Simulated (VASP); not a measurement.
# TaRu (Pm-3m) in VASP: single point with PBEsol

Aim: the single point of TaRu with PBEsol.

Everything below comes from runs of VASP 6.6.1. Logs are shortened: lines on timing, memory, paths and dates and some standing lists are left out, and cuts for length are marked.

## (1) The cell of the first run

It takes space group Pm-3m (No. 221, cubic). The conventional cell has a = 3.140 Å, b = 3.140 Å, c = 3.140 Å, α = 90.00°, β = 90.00°, γ = 90.00°. Within 3.6 Å of Ta (site symmetry m-3m) lie 8 Ru at 2.72 Å and 6 Ta at 3.14 Å. Within 3.6 Å of Ru (site symmetry m-3m) lie 8 Ta at 2.72 Å and 6 Ru at 3.14 Å.

## (2) Single point, PBEsol

File INCAR:

```
PREC = Accurate
ENCUT = 520
EDIFF = 1E-7
ISMEAR = 0
SIGMA = 0.15
LREAL = False
LASPH = True
NELM = 80
ALGO = Fast
ISIF = 2
LWAVE = False
LCHARG = False
GGA = PS
NBANDS = 20
```

File KPOINTS:

```
regular mesh
0
Gamma
  16 16 16
```

File POSCAR:

```
TaRu
1.0
    3.1398067969      0.0000000000      0.0000000000
    0.0000000000      3.1398067969      0.0000000000
    0.0000000000      0.0000000000      3.1398067969
Ta Ru
1 1
Direct
    0.5000000000      0.5000000000      0.5000000000
    0.0000000000      0.0000000000      0.0000000000
```

Potentials or basis: VASP PAW PBE potentials, release 64 (Ta_pv, Ru_pv).

On the command line:

```sh
> cat potpaw_PBE.64/Ta_pv/POTCAR potpaw_PBE.64/Ru_pv/POTCAR > POTCAR
> mpirun -np 1 vasp_std > vasp.out
```

OUTCAR:

```text
PREC = Accurate
   ENCUT = 520
   EDIFF = 1E-7
   ISMEAR = 0
   LREAL = False
   LASPH = True
   NELM = 80
   ISIF = 2
   GGA = PS

 ion  position               nearest neighbor table
   1  0.500  0.500  0.500-   2 2.72   2 2.72   2 2.72   2 2.72   2 2.72   2 2.72   2 2.72   2 2.72

   2  0.000  0.000  0.000-   1 2.72   1 2.72   1 2.72   1 2.72   1 2.72   1 2.72   1 2.72   1 2.72

  LATTYP: Found a simple cubic cell.
 ALAT       =     3.1398067969

  Lattice vectors:

 A1 = (   3.1398067969,   0.0000000000,   0.0000000000)
 A2 = (   0.0000000000,   3.1398067969,   0.0000000000)
 A3 = (   0.0000000000,   0.0000000000,   3.1398067969)

Analysis of symmetry for initial positions (statically):
=====================================================================
 Subroutine PRICEL returns:
 Original cell was already a primitive cell.

 Routine SETGRP: Setting up the symmetry group for a
 simple cubic supercell.

 Subroutine GETGRP returns: Found 48 space group operations
 (whereof 48 operations were pure point group operations)
 out of a pool of 48 trial point group operations.

The static configuration has the point symmetry O_h .

Analysis of symmetry for dynamics (positions and initial velocities):
=====================================================================
 Subroutine PRICEL returns:
 Original cell was already a primitive cell.

 Routine SETGRP: Setting up the symmetry group for a
 simple cubic supercell.

 Subroutine GETGRP returns: Found 48 space group operations
 (whereof 48 operations were pure point group operations)
 out of a pool of 48 trial point group operations.

The dynamic configuration has the point symmetry O_h .

 Subroutine INISYM returns: Found 48 space group operations
 (whereof 48 operations are pure point group operations),
 and found     1 'primitive' translations

----------------------------------------------------------------------------------------

                                     Primitive cell

  volume of cell :      30.9534

  direct lattice vectors                    reciprocal lattice vectors
     3.139806797  0.000000000  0.000000000     0.318490934  0.000000000  0.000000000
     0.000000000  3.139806797  0.000000000     0.000000000  0.318490934  0.000000000
     0.000000000  0.000000000  3.139806797     0.000000000  0.000000000  0.318490934

  length of vectors
     3.139806797  3.139806797  3.139806797     0.318490934  0.318490934  0.318490934

  position of ions in fractional coordinates (direct lattice)
[... 72 lines left out ...]
   ICHARG =      2    charge: 1-file 2-atom 10-const
   ISPIN  =      1    spin polarized calculation?
   LNONCOLLINEAR =      F non collinear calculations
   LSORBIT =      F    spin-orbit coupling
   LASPH  =      T    aspherical Exc in radial PAW
   ENCUT  =  520.0 eV  38.22 Ry    6.18 a.u.   5.84  5.84  5.84*2*pi/ulx,y,z
   NELM   =     80;   NELMIN=  2; NELMDL= -5     # of ELM steps
   EDIFF  = 0.1E-06   stopping-criterion for ELM
   LREAL  =      F    real-space projection
   EDIFFG = 0.1E-05   stopping-criterion for IOM
   NSW    =      0    number of steps for IOM
   IBRION =     -1    ionic relax: 0-MD 1-quasi-New 2-CG
   NFREE  =      0    steps in history (QN), initial steepest desc. (CG)
   ISIF   =      2    stress and relaxation
   ISYM   =      2    0-nonsym 1-usesym 2-fastsym
   POTIM  = 0.5000    time-step for ionic-motion
   TEBEG  =    0.0;   TEEND  =   0.0 temperature during run
   PSTRESS=    0.0 pullay stress
   NELECT =      25.0000    total number of electrons
   NUPDOWN=      -1.0000    fix difference up-down
   EMIN   =  10.00;   EMAX   =-10.00  energy-range for DOS
   EFERMI =   0.00;   METHOD = LEGACY
   ISMEAR =     0;   SIGMA  =   0.15  broadening in eV -4-tet -1-fermi 0-gaus
   EFERMI_NEDOS =   21; number of points for ismear=-14 and -15
   IALGO  =     68    algorithm
   IMIX   =      4    mixing-type and parameters
     AMIX     =   0.40;   BMIX     =  1.00
     AMIX_MAG =   1.60;   BMIX_MAG =  1.00
  volume/ion in A,a.u.               =      15.48       104.44
  Fermi-wavevector in a.u.,A,eV,Ry     =   1.524586  2.881050 31.624869  2.324362
  Thomas-Fermi vector in A             =   2.632873
   LORBIT       =      0    0 simple, 1 ext, 2 COOP (PROOUT), +10 PAW based schemes
   GGA     = PS    functional components
   LHFCALC =     F    Hartree Fock is set to
   AEXX    =    0.0000 exact exchange contribution
   IVDW    =     0    specifies the selected vdW correction
   LEPSILON=     F    determine dielectric tensor
   LRPA    =     F    only Hartree local field effects (RPA)
 non-spin polarized calculation
 RMM-DIIS sequential band-by-band and
 Gauss-broadening in eV      SIGMA  =   0.15
  energy-cutoff  :      520.00
  volume of cell :       30.95
 maximum number of plane-waves:       861
 NGX is ok and might be reduce to    24
   NGX = 11   NGY = 11   NGZ = 11

 number of electron      24.9999992 magnetization

 Free energy of the ion-electron system (eV)
  ---------------------------------------------------
  ext. energy  EPLUGINS =         0.00000000
  ---------------------------------------------------
  free energy    TOTEN  =       -23.24522687 eV

  energy without entropy =      -23.21059662  energy(sigma->0) =      -23.22791175

 E-fermi :   9.7311     XC(G=0): -13.5170

 val. band max:        9.7305045896   @ k =   0.5000   0.3125   0.3125
 cond. band min:       9.7315969977   @ k =   0.5000   0.4375   0.0000
 fundamental gap:      0.0010924081
 Fermi energy:         9.7310994773

 k-point     1 :       0.0000    0.0000    0.0000
  band No.  band energies     occupation
      1     -33.4692      2.00000
      2     -33.4692      2.00000
      3     -33.4692      2.00000
      4     -25.1869      2.00000
      5     -25.1869      2.00000
      6     -25.1869      2.00000
[... 541 lines left out ...]
     19      19.9538      0.00000
     20      23.1420      0.00000

 [... further k-points ...]
[... 5 lines left out ...]
  --------------------------------------------------------------------------------------
  -------------------------------------------------------------------------------------
  Total        0.0392925      0.0392925      0.0392925      0.0000000      0.0000000      0.0000000
  in kB        2.0338130      2.0338130      2.0338130      0.0000000      0.0000000      0.0000000
  external PRESSURE =       2.0338130 kB  Pullay stress =       0.0000000 kB

 VOLUME and BASIS-vectors are now :
 -----------------------------------------------------------------------------
  energy-cutoff  :      520.00
  volume of cell :       30.95
      direct lattice vectors                 reciprocal lattice vectors
     3.139806797  0.000000000  0.000000000     0.318490934  0.000000000  0.000000000
     0.000000000  3.139806797  0.000000000     0.000000000  0.318490934  0.000000000
     0.000000000  0.000000000  3.139806797     0.000000000  0.000000000  0.318490934

 POSITION                                       TOTAL-FORCE (eV/Angst)
 -----------------------------------------------------------------------------------
      1.56990      1.56990      1.56990         0.000000      0.000000      0.000000
      0.00000      0.00000      0.00000         0.000000      0.000000      0.000000
 -----------------------------------------------------------------------------------
    total drift:                                0.000000      0.000000     -0.000000

  FREE ENERGIE OF THE ION-ELECTRON SYSTEM (eV)
  ---------------------------------------------------
  free  energy   TOTEN  =       -23.2452268715 eV

  energy  without entropy=      -23.2105966240  energy(sigma->0) =      -23.22791175
```

OSZICAR:

```text
N       E                     dE             d eps       ncg     rms          rms(c)
DAV:   1     0.226996656790E+03    0.22700E+03   -0.14195E+04  6600   0.129E+03
DAV:   2    -0.189162238237E+02   -0.24591E+03   -0.24056E+03  7140   0.397E+02
DAV:   3    -0.244691265163E+02   -0.55529E+01   -0.54958E+01  7848   0.612E+01
DAV:   4    -0.245087036394E+02   -0.39577E-01   -0.39508E-01  7792   0.525E+00
DAV:   5    -0.245093301681E+02   -0.62653E-03   -0.62637E-03  7952   0.581E-01    0.197E+01
RMM:   6    -0.235673006500E+02    0.94203E+00   -0.16544E+00  6851   0.101E+01    0.806E+00
RMM:   7    -0.235871977831E+02   -0.19897E-01   -0.81929E-01  7226   0.554E+00    0.620E+00
RMM:   8    -0.232487172988E+02    0.33848E+00   -0.53242E-01  7050   0.523E+00    0.717E-01
RMM:   9    -0.232453241183E+02    0.33932E-02   -0.24069E-02  7815   0.113E+00    0.191E-01
RMM:  10    -0.232451874048E+02    0.13671E-03   -0.30531E-03  8064   0.397E-01    0.810E-02
RMM:  11    -0.232452173571E+02   -0.29952E-04   -0.50204E-04  8353   0.154E-01    0.387E-02
RMM:  12    -0.232452245267E+02   -0.71697E-05   -0.98788E-05  8790   0.507E-02    0.792E-03
RMM:  13    -0.232452259792E+02   -0.14525E-05   -0.20923E-05  8965   0.249E-02    0.744E-03
RMM:  14    -0.232452267109E+02   -0.73175E-06   -0.45555E-06  8646   0.125E-02    0.463E-03
RMM:  15    -0.232452268210E+02   -0.11006E-06   -0.10700E-06  7562   0.636E-03    0.226E-03
RMM:  16    -0.232452269270E+02   -0.10602E-06   -0.26100E-07  6102   0.330E-03    0.141E-03
RMM:  17    -0.232452268715E+02    0.55555E-07   -0.64064E-08  5065   0.182E-03
   1 F= -.23245227E+02 E0= -.23227912E+02  d E =-.346302E-01
```

stdout:

```text
POSCAR found type information on POSCAR TaRu
 POSCAR found :  2 types and       2 ions
 scaLAPACK will be used
 -----------------------------------------------------------------------------
|                                                                             |
|                                                                             |
|     You enforced a specific xc type in the INCAR file but a different       |
|     I HOPE YOU KNOW WHAT YOU ARE DOING!                                     |
|                                                                             |
 -----------------------------------------------------------------------------

 LDA part: xc-table for (Slater+PW92), standard interpolation
 POSCAR, INCAR and KPOINTS ok, starting setup
 FFT: planning ... GRIDC
 FFT: planning ... GRID_SOFT
 FFT: planning ... GRID
 WAVECAR not read
 entering main loop
WARNING in EDDRMM: call to ZHEGV failed, returncode =   8  4     20
```

Wall time 67 s (1 thread of AMD EPYC 9R14 (Zen 4), shared host); peak memory 0.18 GiB.

What came out:

```yaml
Free_energy: -23.2452 eV
Pressure: 0.2 GPa
Band_gap_on_the_k_mesh: zero (an odd number of electrons rules out a gap without spin polarisation)
```

Caveat: the PAW data sets were made with another functional, which shifts forces and pressure a little; spin-orbit coupling is left out, which moves the levels of the heavy elements.
